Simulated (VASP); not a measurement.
# LaOsN3 (Pm-3m) in VASP: single point with PBEsol+U

Aim: the single point of LaOsN3 with PBEsol+U.

Program: VASP 6.6.1. These are calculated values, not measurements. Logs are shortened: lines on timing, memory, paths and dates and some standing lists are left out, and cuts for length are marked.

## (1) The cell of the first run

It takes space group Pm-3m (No. 221, cubic). Conventional cell: a = 3.951 Å, b = 3.951 Å, c = 3.951 Å, α = 90.00°, β = 90.00°, γ = 90.00°. Within 3.7 Å of La (site symmetry m-3m) lie 12 N at 2.79 Å and 8 Os at 3.42 Å. N (site symmetry 4/mmm) has 2 Os at 1.98 Å within 2.6 Å. Os (site symmetry m-3m) has 6 N at 1.98 Å within 2.6 Å.

## (2) Single point, PBEsol+U

Input file INCAR:

```
PREC     = Accurate       # precision mode
ENCUT    = 600            # plane-wave cutoff, eV
EDIFF    = 1E-6           # SCF threshold, eV
ISMEAR   = 0              # smearing method
SIGMA    = 0.05           # smearing width, eV
LREAL    = False          # projectors in reciprocal space
LASPH    = True           # aspherical terms in the spheres
NELM     = 200            # most SCF steps
ALGO     = Normal         # electronic algorithm
ISIF     = 2              # what is computed and relaxed
LWAVE    = False          # write WAVECAR
LCHARG   = False          # write CHGCAR
LMAXMIX  = 6              # l up to which the mixer works
LDAU     = True           # DFT+U
LDAUTYPE = 2            
LDAUL    = -1 -1 2        # shell
LDAUU    = 0 0 1          # U, eV
LDAUJ    = 0 0 0        
LDAUPRINT= 1            
GGA      = PS             # functional
NBANDS   = 25             # bands
GGA_COMPAT= False
```

Input file KPOINTS:

```
regular mesh
0
Gamma
  5 5 5
```

Input file POSCAR:

```
LaOsN3
1.0
    3.9505559200      0.0000000000      0.0000000000
    0.0000000000      3.9505559200      0.0000000000
    0.0000000000      0.0000000000      3.9505559200
La N Os
1 3 1
Direct
    0.5000000000      0.5000000000      0.5000000000
    0.5000000000      0.0000000000      0.0000000000
    0.0000000000      0.5000000000      0.0000000000
    0.0000000000      0.0000000000      0.5000000000
    0.0000000000      0.0000000000      0.0000000000
```

Potentials or basis: VASP PAW PBE potentials, release 64 (La, N, Os).

Launch:

```console
> cat potpaw_PBE.64/La/POTCAR potpaw_PBE.64/N/POTCAR potpaw_PBE.64/Os/POTCAR > POTCAR
> mpirun -np 1 vasp_std > vasp.out
```

OUTCAR:

```text
PREC = Accurate
   ENCUT = 600
   EDIFF = 1E-6
   ISMEAR = 0
   LREAL = False
   LASPH = True
   NELM = 200
   ISIF = 2
   GGA = PS

 ion  position               nearest neighbor table
   1  0.500  0.500  0.500-   5 3.42   5 3.42   5 3.42   5 3.42   5 3.42   5 3.42   5 3.42   5 3.42

   2  0.500  0.000  0.000-   5 1.98   5 1.98
   3  0.000  0.500  0.000-   5 1.98   5 1.98
   4  0.000  0.000  0.500-   5 1.98   5 1.98
   5  0.000  0.000  0.000-   2 1.98   3 1.98   4 1.98   4 1.98   3 1.98   2 1.98   1 3.42   1 3.42
                             1 3.42   1 3.42   1 3.42   1 3.42   1 3.42   1 3.42

  LATTYP: Found a simple cubic cell.
 ALAT       =     3.9505559200

  Lattice vectors:

 A1 = (   3.9505559200,   0.0000000000,   0.0000000000)
 A2 = (   0.0000000000,   3.9505559200,   0.0000000000)
 A3 = (   0.0000000000,   0.0000000000,   3.9505559200)

Analysis of symmetry for initial positions (statically):
=====================================================================
 Subroutine PRICEL returns:
 Original cell was already a primitive cell.

 Routine SETGRP: Setting up the symmetry group for a
 simple cubic supercell.

 Subroutine GETGRP returns: Found 48 space group operations
 (whereof 48 operations were pure point group operations)
 out of a pool of 48 trial point group operations.

The static configuration has the point symmetry O_h .

Analysis of symmetry for dynamics (positions and initial velocities):
=====================================================================
 Subroutine PRICEL returns:
 Original cell was already a primitive cell.

 Routine SETGRP: Setting up the symmetry group for a
 simple cubic supercell.

 Subroutine GETGRP returns: Found 48 space group operations
 (whereof 48 operations were pure point group operations)
 out of a pool of 48 trial point group operations.

The dynamic configuration has the point symmetry O_h .

 Subroutine INISYM returns: Found 48 space group operations
 (whereof 48 operations are pure point group operations),
 and found     1 'primitive' translations

----------------------------------------------------------------------------------------

                                     Primitive cell

  volume of cell :      61.6559

  direct lattice vectors                    reciprocal lattice vectors
     3.950555920  0.000000000  0.000000000     0.253128932  0.000000000  0.000000000
     0.000000000  3.950555920  0.000000000     0.000000000  0.253128932  0.000000000
     0.000000000  0.000000000  3.950555920     0.000000000  0.000000000  0.253128932

  length of vectors
     3.950555920  3.950555920  3.950555920     0.253128932  0.253128932  0.253128932

  position of ions in fractional coordinates (direct lattice)
     0.500000000  0.500000000  0.500000000
     0.500000000  0.000000000  0.000000000
     0.000000000  0.500000000  0.000000000
     0.000000000  0.000000000  0.500000000
     0.000000000  0.000000000  0.000000000

  ion indices of the primitive-cell ions
   primitive index   ion index
                 1           1
                 2           2
                 3           3
                 4           4
                 5           5

----------------------------------------------------------------------------------------

 KPOINTS: regular mesh

Automatic generation of k-mesh.
 Grid dimensions read from file:
 generate k-points for:    5    5    5

 Generating k-lattice:

  Cartesian coordinates                     Fractional coordinates (reciprocal lattice)
     0.050625786  0.000000000  0.000000000     0.200000000  0.000000000  0.000000000
     0.000000000  0.050625786  0.000000000     0.000000000  0.200000000  0.000000000
[... 34 lines left out ...]
   PREC   = accura    normal or accurate (medium, high low for compatibility)
   ISTART =      0    job   : 0-new  1-cont  2-samecut
   ICHARG =      2    charge: 1-file 2-atom 10-const
   ISPIN  =      1    spin polarized calculation?
   LNONCOLLINEAR =      F non collinear calculations
   LSORBIT =      F    spin-orbit coupling
   LASPH  =      T    aspherical Exc in radial PAW
   ENCUT  =  600.0 eV  44.10 Ry    6.64 a.u.   7.89  7.89  7.89*2*pi/ulx,y,z
   NELM   =    200;   NELMIN=  2; NELMDL= -5     # of ELM steps
   EDIFF  = 0.1E-05   stopping-criterion for ELM
   LREAL  =      F    real-space projection
   EDIFFG = 0.1E-04   stopping-criterion for IOM
   NSW    =      0    number of steps for IOM
   IBRION =     -1    ionic relax: 0-MD 1-quasi-New 2-CG
   NFREE  =      0    steps in history (QN), initial steepest desc. (CG)
   ISIF   =      2    stress and relaxation
   ISYM   =      2    0-nonsym 1-usesym 2-fastsym
   POTIM  = 0.5000    time-step for ionic-motion
   TEBEG  =    0.0;   TEEND  =   0.0 temperature during run
   PSTRESS=    0.0 pullay stress
   NELECT =      34.0000    total number of electrons
   NUPDOWN=      -1.0000    fix difference up-down
   EMIN   =  10.00;   EMAX   =-10.00  energy-range for DOS
   EFERMI =   0.00;   METHOD = LEGACY
   ISMEAR =     0;   SIGMA  =   0.05  broadening in eV -4-tet -1-fermi 0-gaus
   EFERMI_NEDOS =   21; number of points for ismear=-14 and -15
   IALGO  =     38    algorithm
   IMIX   =      4    mixing-type and parameters
     AMIX     =   0.40;   BMIX     =  1.00
     AMIX_MAG =   1.60;   BMIX_MAG =  1.00
  volume/ion in A,a.u.               =      12.33        83.21
  Fermi-wavevector in a.u.,A,eV,Ry     =   1.342485  2.536930 24.521334  1.802267
  Thomas-Fermi vector in A             =   2.470636
   LORBIT       =      0    0 simple, 1 ext, 2 COOP (PROOUT), +10 PAW based schemes
 LDA+U is selected, type is set to LDAUTYPE =  2
   angular momentum for each species LDAUL =    -1   -1    2
   U (eV)           for each species LDAUU =   0.0  0.0  1.0
   J (eV)           for each species LDAUJ =   0.0  0.0  0.0
   GGA     = PS    functional components
   LHFCALC =     F    Hartree Fock is set to
   AEXX    =    0.0000 exact exchange contribution
   IVDW    =     0    specifies the selected vdW correction
   LEPSILON=     F    determine dielectric tensor
   LRPA    =     F    only Hartree local field effects (RPA)
 non-spin polarized calculation
 Gauss-broadening in eV      SIGMA  =   0.05
  energy-cutoff  :      600.00
  volume of cell :       61.66
 maximum number of plane-waves:      2103
 NGX is ok and might be reduce to    32
   NGX = 15   NGY = 15   NGZ = 15

atom =   5  type =  3  l = 2

 onsite density matrix

spin component  1

  0.6258 -0.0000 -0.0000  0.0000 -0.0000
 -0.0000  0.6258 -0.0000 -0.0000  0.0000
 -0.0000 -0.0000  0.5745 -0.0000  0.0000
  0.0000 -0.0000 -0.0000  0.6258  0.0000
 -0.0000  0.0000  0.0000  0.0000  0.5745

spin component  2

  0.6258 -0.0000 -0.0000  0.0000 -0.0000
 -0.0000  0.6258 -0.0000 -0.0000  0.0000
 -0.0000 -0.0000  0.5745 -0.0000  0.0000
  0.0000 -0.0000 -0.0000  0.6258  0.0000
 -0.0000  0.0000  0.0000  0.0000  0.5745

 occupancies and eigenvectors

  o =  0.5745  v =  0.0000  0.0000 -1.0000 -0.0000  0.0086  0.0000  0.0000  0.0000  0.0000  0.0000      0.0000  0.0000  0.0000  0.0000  0.0000  0.0000  0.0000  0.0000  0.0000  0.0000
  o =  0.5745  v =  0.0000  0.0000  0.0000  0.0000  0.0000  0.0000  0.0000 -1.0000 -0.0000  0.0086      0.0000  0.0000  0.0000  0.0000  0.0000  0.0000  0.0000  0.0000  0.0000  0.0000
  o =  0.5745  v =  0.0000  0.0000  0.0086  0.0000  1.0000  0.0000  0.0000  0.0000  0.0000  0.0000      0.0000  0.0000  0.0000  0.0000  0.0000  0.0000  0.0000  0.0000  0.0000  0.0000
  o =  0.5745  v =  0.0000  0.0000  0.0000  0.0000  0.0000  0.0000  0.0000  0.0086  0.0000  1.0000      0.0000  0.0000  0.0000  0.0000  0.0000  0.0000  0.0000  0.0000  0.0000  0.0000
  o =  0.6258  v =  0.0000  0.0000  0.0000  0.0000  0.0000  1.0000  0.0000  0.0000  0.0000  0.0000      0.0000  0.0000  0.0000  0.0000  0.0000  0.0000  0.0000  0.0000  0.0000  0.0000
  o =  0.6258  v =  1.0000  0.0000  0.0000  0.0000  0.0000  0.0000  0.0000  0.0000  0.0000  0.0000      0.0000  0.0000  0.0000  0.0000  0.0000  0.0000  0.0000  0.0000  0.0000  0.0000
  o =  0.6258  v =  0.0000 -0.7534 -0.0000 -0.6575  0.0000  0.0000  0.0000  0.0000  0.0000  0.0000      0.0000  0.0000  0.0000  0.0000  0.0000  0.0000  0.0000  0.0000  0.0000  0.0000
  o =  0.6258  v =  0.0000  0.0000  0.0000  0.0000  0.0000  0.0000 -0.7534 -0.0000 -0.6575  0.0000      0.0000  0.0000  0.0000  0.0000  0.0000  0.0000  0.0000  0.0000  0.0000  0.0000
  o =  0.6258  v =  0.0000 -0.6575 -0.0000  0.7534 -0.0000  0.0000  0.0000  0.0000  0.0000  0.0000      0.0000  0.0000  0.0000  0.0000  0.0000  0.0000  0.0000  0.0000  0.0000  0.0000
  o =  0.6258  v =  0.0000  0.0000  0.0000  0.0000  0.0000  0.0000 -0.6575 -0.0000  0.7534 -0.0000      0.0000  0.0000  0.0000  0.0000  0.0000  0.0000  0.0000  0.0000  0.0000  0.0000

 number of electron      34.0000004 magnetization

 Free energy of the ion-electron system (eV)
  ---------------------------------------------------
  ext. energy  EPLUGINS =         0.00000000
  ---------------------------------------------------
  free energy    TOTEN  =       -44.57700912 eV

  energy without entropy =      -44.57057951  energy(sigma->0) =      -44.57379431

 E-fermi :   8.7643     XC(G=0): -12.2704

 val. band max:        8.7515657198   @ k =   0.4000   0.2000   0.2000
 cond. band min:       9.4630328332   @ k =   0.4000   0.4000   0.0000
 fundamental gap:      0.7114671134
 Fermi energy:         8.7643114183

 k-point     1 :       0.0000    0.0000    0.0000
  band No.  band energies     occupation
      1     -23.0314      2.00000
      2      -7.2480      2.00000
      3      -6.6931      2.00000
      4      -6.6931      2.00000
      5      -6.6931      2.00000
      6      -5.7185      2.00000
[... 269 lines left out ...]
     24      12.2807      0.00000
     25      12.2807      0.00000

------------------------ aborting loop because EDIFF is reached ----------------------------------------

  FORCE on cell =-STRESS in cart. coord.  units (eV):
  Direction    XX          YY          ZZ          XY          YZ          ZX
  --------------------------------------------------------------------------------------
  -------------------------------------------------------------------------------------
  Total       -3.2522319     -3.2522319     -3.2522319      0.0000000     -0.0000000     -0.0000000
  in kB      -84.5118175    -84.5118175    -84.5118175      0.0000000     -0.0000000     -0.0000000
  external PRESSURE =     -84.5118175 kB  Pullay stress =       0.0000000 kB

 VOLUME and BASIS-vectors are now :
 -----------------------------------------------------------------------------
  energy-cutoff  :      600.00
  volume of cell :       61.66
      direct lattice vectors                 reciprocal lattice vectors
     3.950555920  0.000000000  0.000000000     0.253128932  0.000000000  0.000000000
     0.000000000  3.950555920  0.000000000     0.000000000  0.253128932  0.000000000
     0.000000000  0.000000000  3.950555920     0.000000000  0.000000000  0.253128932

 POSITION                                       TOTAL-FORCE (eV/Angst)
 -----------------------------------------------------------------------------------
      1.97528      1.97528      1.97528         0.000000      0.000000      0.000000
      1.97528      0.00000      0.00000         0.000000      0.000000      0.000000
      0.00000      1.97528      0.00000         0.000000      0.000000      0.000000
      0.00000      0.00000      1.97528         0.000000      0.000000      0.000000
      0.00000      0.00000      0.00000         0.000000      0.000000      0.000000
 -----------------------------------------------------------------------------------
    total drift:                                0.000000      0.000000     -0.000000

  FREE ENERGIE OF THE ION-ELECTRON SYSTEM (eV)
  ---------------------------------------------------
  free  energy   TOTEN  =       -44.5770091186 eV

  energy  without entropy=      -44.5705795105  energy(sigma->0) =      -44.57379431
```

Run time: 33 s. Hardware: 1 thread of Intel Xeon (Emerald Rapids), shared host; peak memory 0.19 GiB.

What came out:

```
Free energy            : -44.5770 eV
Pressure               : -8.5 GPa
Band gap on the k mesh : zero (bands 17 and 18 overlap by 2.03 eV)
```

Eigenvalues of the final occupation matrices:
| site | spin | trace | eigenvalues |
| --- | --- | --- | --- |
| site 5 d | 1 | 3.03 | 0.57 0.57 0.63 0.63 0.63 |
| site 5 d | 2 | 3.03 | 0.57 0.57 0.63 0.63 0.63 |

Caveat: the cell stands under tension; the PAW data sets were made with another functional, which shifts forces and pressure a little; spin-orbit coupling is left out, which moves the levels of the heavy elements; U without spin polarisation on a metal has little footing.

The gap in the log of VASP goes by the Fermi energy; the results here count the filled bands.